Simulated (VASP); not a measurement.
# ZnPt (Pmmm) in VASP: notebook

ZnPt is run at these levels: PBEsol; tasks: single point.

Everything below comes from runs of VASP 6.6.1. Logs are shortened: lines on timing, memory, paths and dates and some standing lists are left out, and cuts for length are marked.

### 1 The cell of the first run

It takes space group Pmmm (No. 47, orthorhombic). The conventional cell has a = 2.864 Å, b = 3.115 Å, c = 3.510 Å, α = 90.00°, β = 90.00°, γ = 90.00°. Zn (site symmetry mmm) has 8 Pt at 2.75 Å and 6 Zn at 2.86 to 3.51 Å within 3.6 Å. Pt (site symmetry mmm) has 8 Zn at 2.75 Å and 6 Pt at 2.86 to 3.51 Å within 3.6 Å.

### 2 Single point, PBEsol (strain +0.0875 x Voigt [1, 0, 0, 0, 0, 0])

Contents of INCAR:

```
SYSTEM = ZnPt
PREC = Accurate ; ENCUT = 520
EDIFF = 1E-6 ; ISMEAR = 0
SIGMA = 0.15 ; LREAL = .FALSE.
LASPH = .TRUE. ; NELM = 60
ALGO = Fast ; ISIF = 2
LWAVE = .FALSE. ; LCHARG = .TRUE.
GGA = PS ; LELF = .TRUE.
LVHAR = .TRUE. ; NBANDS = 18
```

Contents of KPOINTS:

```
regular mesh
0
G
  16 16 14
  0 0 0
```

Contents of POSCAR:

```
ZnPt
1.0
    3.1146000000      0.0000000000      0.0000000000
    0.0000000000      2.8640000000      0.0000000000
    0.0000000000      0.0000000000      3.5100000000
Zn Pt
1 1
Direct
    0.5000000000      0.5000000000      0.5000000000
    0.0000000000      0.0000000000      0.0000000000
```

Potentials or basis: VASP PAW PBE potentials, release 64 (Zn, Pt).

On the command line:

```sh
$ cat potpaw_PBE.64/Zn/POTCAR potpaw_PBE.64/Pt/POTCAR > POTCAR
$ mpirun -np 1 vasp_std > vasp.out
```

OUTCAR:

```text
SYSTEM = ZnPt
   PREC = Accurate
   ENCUT = 520
   EDIFF = 1E-6
   ISMEAR = 0
   LREAL = .FALSE.
   LASPH = .TRUE.
   NELM = 60
   ISIF = 2
   GGA = PS

 ion  position               nearest neighbor table
   1  0.500  0.500  0.500-   2 2.75   2 2.75   2 2.75   2 2.75   2 2.75   2 2.75   2 2.75   2 2.75

   2  0.000  0.000  0.000-   1 2.75   1 2.75   1 2.75   1 2.75   1 2.75   1 2.75   1 2.75   1 2.75

  LATTYP: Found a simple orthorhombic cell.
 ALAT       =     2.8640000000
 B/A-ratio  =     1.0875000000
 C/A-ratio  =     1.2255586592

  Lattice vectors:

 A1 = (   0.0000000000,  -2.8640000000,   0.0000000000)
 A2 = (   3.1146000000,   0.0000000000,   0.0000000000)
 A3 = (   0.0000000000,   0.0000000000,   3.5100000000)

Analysis of symmetry for initial positions (statically):
=====================================================================
 Subroutine PRICEL returns:
 Original cell was already a primitive cell.

 Routine SETGRP: Setting up the symmetry group for a
 simple orthorhombic supercell.

 Subroutine GETGRP returns: Found  8 space group operations
 (whereof  8 operations were pure point group operations)
 out of a pool of  8 trial point group operations.

The static configuration has the point symmetry D_2h.

Analysis of symmetry for dynamics (positions and initial velocities):
=====================================================================
 Subroutine PRICEL returns:
 Original cell was already a primitive cell.

 Routine SETGRP: Setting up the symmetry group for a
 simple orthorhombic supercell.

 Subroutine GETGRP returns: Found  8 space group operations
 (whereof  8 operations were pure point group operations)
 out of a pool of  8 trial point group operations.

The dynamic configuration has the point symmetry D_2h.

 Subroutine INISYM returns: Found  8 space group operations
 (whereof  8 operations are pure point group operations),
 and found     1 'primitive' translations

----------------------------------------------------------------------------------------

                                     Primitive cell

  volume of cell :      31.3100

  direct lattice vectors                    reciprocal lattice vectors
     3.114600000  0.000000000  0.000000000     0.321068516  0.000000000  0.000000000
     0.000000000  2.864000000  0.000000000     0.000000000  0.349162011  0.000000000
     0.000000000  0.000000000  3.510000000     0.000000000  0.000000000  0.284900285

  length of vectors
     3.114600000  2.864000000  3.510000000     0.321068516  0.349162011  0.284900285

  position of ions in fractional coordinates (direct lattice)
     0.500000000  0.500000000  0.500000000
     0.000000000  0.000000000  0.000000000

  ion indices of the primitive-cell ions
   primitive index   ion index
                 1           1
                 2           2

----------------------------------------------------------------------------------------

 KPOINTS: regular mesh

Automatic generation of k-mesh.
 Grid dimensions read from file:
 generate k-points for:   16   16   14

 Generating k-lattice:

  Cartesian coordinates                     Fractional coordinates (reciprocal lattice)
     0.020066782  0.000000000  0.000000000     0.062500000  0.000000000  0.000000000
     0.000000000  0.021822626  0.000000000     0.000000000  0.062500000  0.000000000
     0.000000000  0.000000000  0.020350020     0.000000000  0.000000000  0.071428571

  Length of vectors
     0.020066782  0.021822626  0.020350020

  Shift w.r.t. Gamma in fractional coordinates (k-lattice)
     0.000000000  0.000000000  0.000000000

 Subroutine IBZKPT returns following result:
 ===========================================

 Found    648 irreducible k-points:

 Following reciprocal coordinates:
            Coordinates               Weight
  0.000000  0.000000  0.000000      1.000000
  0.062500  0.000000  0.000000      2.000000
  0.125000  0.000000  0.000000      2.000000
  0.187500  0.000000  0.000000      2.000000
  0.250000  0.000000  0.000000      2.000000
  0.312500  0.000000  0.000000      2.000000
[... 16 lines left out ...]
  0.250000  0.125000  0.000000      4.000000
  0.312500  0.125000  0.000000      4.000000
 [... further k-points ...]
   k-points           NKPTS =    648   k-points in BZ     NKDIM =    648   number of bands    NBANDS=     18
   number of dos      NEDOS =    301   number of ions     NIONS =      2
   total plane-waves  NPLWV =  16128
   dimension x,y,z NGX =    24 NGY =   24 NGZ =   28
   dimension x,y,z NGXF=    48 NGYF=   48 NGZF=   56
   ions per type =               1   1
   NGX,Y,Z   is equivalent  to a cutoff of  12.81, 13.93, 13.26 a.u.
   NGXF,Y,Z  is equivalent  to a cutoff of  25.62, 27.86, 26.52 a.u.
 SYSTEM =  ZnPt
   PREC   = accura    normal or accurate (medium, high low for compatibility)
   ISTART =      0    job   : 0-new  1-cont  2-samecut
   ICHARG =      2    charge: 1-file 2-atom 10-const
   ISPIN  =      1    spin polarized calculation?
   LNONCOLLINEAR =      F non collinear calculations
   LSORBIT =      F    spin-orbit coupling
   LASPH  =      T    aspherical Exc in radial PAW
   ENCUT  =  520.0 eV  38.22 Ry    6.18 a.u.   5.79  5.33  6.53*2*pi/ulx,y,z
   NELM   =     60;   NELMIN=  2; NELMDL= -5     # of ELM steps
   EDIFF  = 0.1E-05   stopping-criterion for ELM
   LREAL  =      F    real-space projection
   EDIFFG = 0.1E-04   stopping-criterion for IOM
   NSW    =      0    number of steps for IOM
   IBRION =     -1    ionic relax: 0-MD 1-quasi-New 2-CG
   NFREE  =      0    steps in history (QN), initial steepest desc. (CG)
   ISIF   =      2    stress and relaxation
   ISYM   =      2    0-nonsym 1-usesym 2-fastsym
   POTIM  = 0.5000    time-step for ionic-motion
   TEBEG  =    0.0;   TEEND  =   0.0 temperature during run
   PSTRESS=    0.0 pullay stress
   NELECT =      22.0000    total number of electrons
   NUPDOWN=      -1.0000    fix difference up-down
   EMIN   =  10.00;   EMAX   =-10.00  energy-range for DOS
   EFERMI =   0.00;   METHOD = LEGACY
   ISMEAR =     0;   SIGMA  =   0.15  broadening in eV -4-tet -1-fermi 0-gaus
   EFERMI_NEDOS =   21; number of points for ismear=-14 and -15
   IALGO  =     68    algorithm
   IMIX   =      4    mixing-type and parameters
     AMIX     =   0.40;   BMIX     =  1.00
     AMIX_MAG =   1.60;   BMIX_MAG =  1.00
  volume/ion in A,a.u.               =      15.65       105.64
  Fermi-wavevector in a.u.,A,eV,Ry     =   1.455420  2.750344 28.820494  2.118247
  Thomas-Fermi vector in A             =   2.572456
   LORBIT       =      0    0 simple, 1 ext, 2 COOP (PROOUT), +10 PAW based schemes
   GGA     = PS    functional components
   LHFCALC =     F    Hartree Fock is set to
   AEXX    =    0.0000 exact exchange contribution
   IVDW    =     0    specifies the selected vdW correction
   LEPSILON=     F    determine dielectric tensor
   LRPA    =     F    only Hartree local field effects (RPA)
 non-spin polarized calculation
 RMM-DIIS sequential band-by-band and
 Gauss-broadening in eV      SIGMA  =   0.15
  energy-cutoff  :      520.00
  volume of cell :       31.31
 maximum number of plane-waves:       868
 NGX is ok and might be reduce to    24
   NGX = 11   NGY = 11   NGZ = 13

 number of electron      22.0000001 magnetization

 Free energy of the ion-electron system (eV)
  ---------------------------------------------------
  ext. energy  EPLUGINS =         0.00000000
  ---------------------------------------------------
  free energy    TOTEN  =        -9.42765646 eV

  energy without entropy =       -9.42161956  energy(sigma->0) =       -9.42463801

 E-fermi :   6.1549     XC(G=0): -12.4923

 val. band max:        6.1524807883   @ k =   0.3125   0.1875   0.5000
 cond. band min:       6.1620133177   @ k =   0.1250   0.5000   0.5000
 fundamental gap:      0.0095325294
 Fermi energy:         6.1548838150

 k-point     1 :       0.0000    0.0000    0.0000
  band No.  band energies     occupation
      1      -3.4842      2.00000
      2      -1.1526      2.00000
      3      -1.0906      2.00000
      4      -0.5973      2.00000
      5      -0.4536      2.00000
      6      -0.3647      2.00000
[... 10 lines left out ...]
     17      21.4234      0.00000
     18      23.3703      0.00000

 k-point     2 :       0.0625    0.0000    0.0000
  band No.  band energies     occupation
      1      -3.4129      2.00000
      2      -1.1425      2.00000
      3      -1.0707      2.00000
      4      -0.5994      2.00000
      5      -0.4499      2.00000
      6      -0.3680      2.00000
[... 10 lines left out ...]
     17      21.2558      0.00000
     18      23.2954      0.00000

 k-point     3 :       0.1250    0.0000    0.0000
  band No.  band energies     occupation
      1      -3.2015      2.00000
      2      -1.1135      2.00000
      3      -1.0141      2.00000
      4      -0.6051      2.00000
      5      -0.4393      2.00000
      6      -0.3773      2.00000
[... 10 lines left out ...]
     17      21.0665      0.00000
     18      22.9815      0.00000

 k-point     4 :       0.1875    0.0000    0.0000
  band No.  band energies     occupation
      1      -2.8576      2.00000
      2      -1.0692      2.00000
      3      -0.9294      2.00000
      4      -0.6132      2.00000
      5      -0.4233      2.00000
      6      -0.3911      2.00000
[... 375 lines left out ...]
      4      -0.6315      2.00000
      5      -0.4542      2.00000
      6      -0.4206      2.00000
[... 10 lines left out ...]
     17      22.6108      0.00000
     18      22.6261      0.00000

 k-point    23 :       0.2500    0.1250    0.0000
  band No.  band energies     occupation
      1      -2.0984      2.00000
      2      -0.9243      2.00000
      3      -0.8051      2.00000
      4      -0.6531      2.00000
      5      -0.4493      2.00000
      6      -0.4198      2.00000
[... 10 lines left out ...]
     17      21.4379      0.00000
     18      22.8424      0.00000

 k-point    24 :       0.3125    0.1250    0.0000
  band No.  band energies     occupation
      1      -1.5957      2.00000
      2      -0.8716      2.00000
      3      -0.7278      2.00000
      4      -0.6679      2.00000
      5      -0.4525      2.00000
      6      -0.3773      2.00000
[... 10 lines left out ...]
     17      20.2696      0.00000
     18      21.7957      0.00000

 [... further k-points ...]

------------------------ aborting loop because EDIFF is reached ----------------------------------------

  FORCE on cell =-STRESS in cart. coord.  units (eV):
  Direction    XX          YY          ZZ          XY          YZ          ZX
  --------------------------------------------------------------------------------------
  -------------------------------------------------------------------------------------
  Total       -4.2573398     -2.3644424     -2.9982321     -0.0000000      0.0000000      0.0000000
  in kB     -217.8544765   -120.9920710   -153.4240438     -0.0000000      0.0000000      0.0000000
  external PRESSURE =    -164.0901971 kB  Pullay stress =       0.0000000 kB

 VOLUME and BASIS-vectors are now :
 -----------------------------------------------------------------------------
  energy-cutoff  :      520.00
  volume of cell :       31.31
      direct lattice vectors                 reciprocal lattice vectors
     3.114600000  0.000000000  0.000000000     0.321068516  0.000000000  0.000000000
     0.000000000  2.864000000  0.000000000     0.000000000  0.349162011  0.000000000
     0.000000000  0.000000000  3.510000000     0.000000000  0.000000000  0.284900285

 POSITION                                       TOTAL-FORCE (eV/Angst)
 -----------------------------------------------------------------------------------
      1.55730      1.43200      1.75500         0.000000      0.000000      0.000000
      0.00000      0.00000      0.00000         0.000000      0.000000      0.000000
 -----------------------------------------------------------------------------------
    total drift:                                0.000000      0.000000     -0.000000

  FREE ENERGIE OF THE ION-ELECTRON SYSTEM (eV)
  ---------------------------------------------------
  free  energy   TOTEN  =        -9.4276564636 eV

  energy  without entropy=       -9.4216195620  energy(sigma->0) =       -9.42463801
```

Run time: 2 min. Hardware: 1 thread of Intel Xeon 6975P-C (Granite Rapids), shared host; peak memory 0.45 GiB.

What came out:

```
Free energy            : -9.4277 eV
Pressure               : -16.4 GPa
Band gap on the k mesh : zero (bands 11 and 12 overlap by 4.03 eV)
```

Caveat: the cell differs from its parent crystal (strain +0.0875 x Voigt [1, 0, 0, 0, 0, 0]); the stress differs along the axes, from -22 to -12 GPa; the PAW data sets were made with another functional, which shifts forces and pressure a little; spin-orbit coupling is left out, which moves the levels of the heavy elements.

(Part 1 of 2 ends here.)
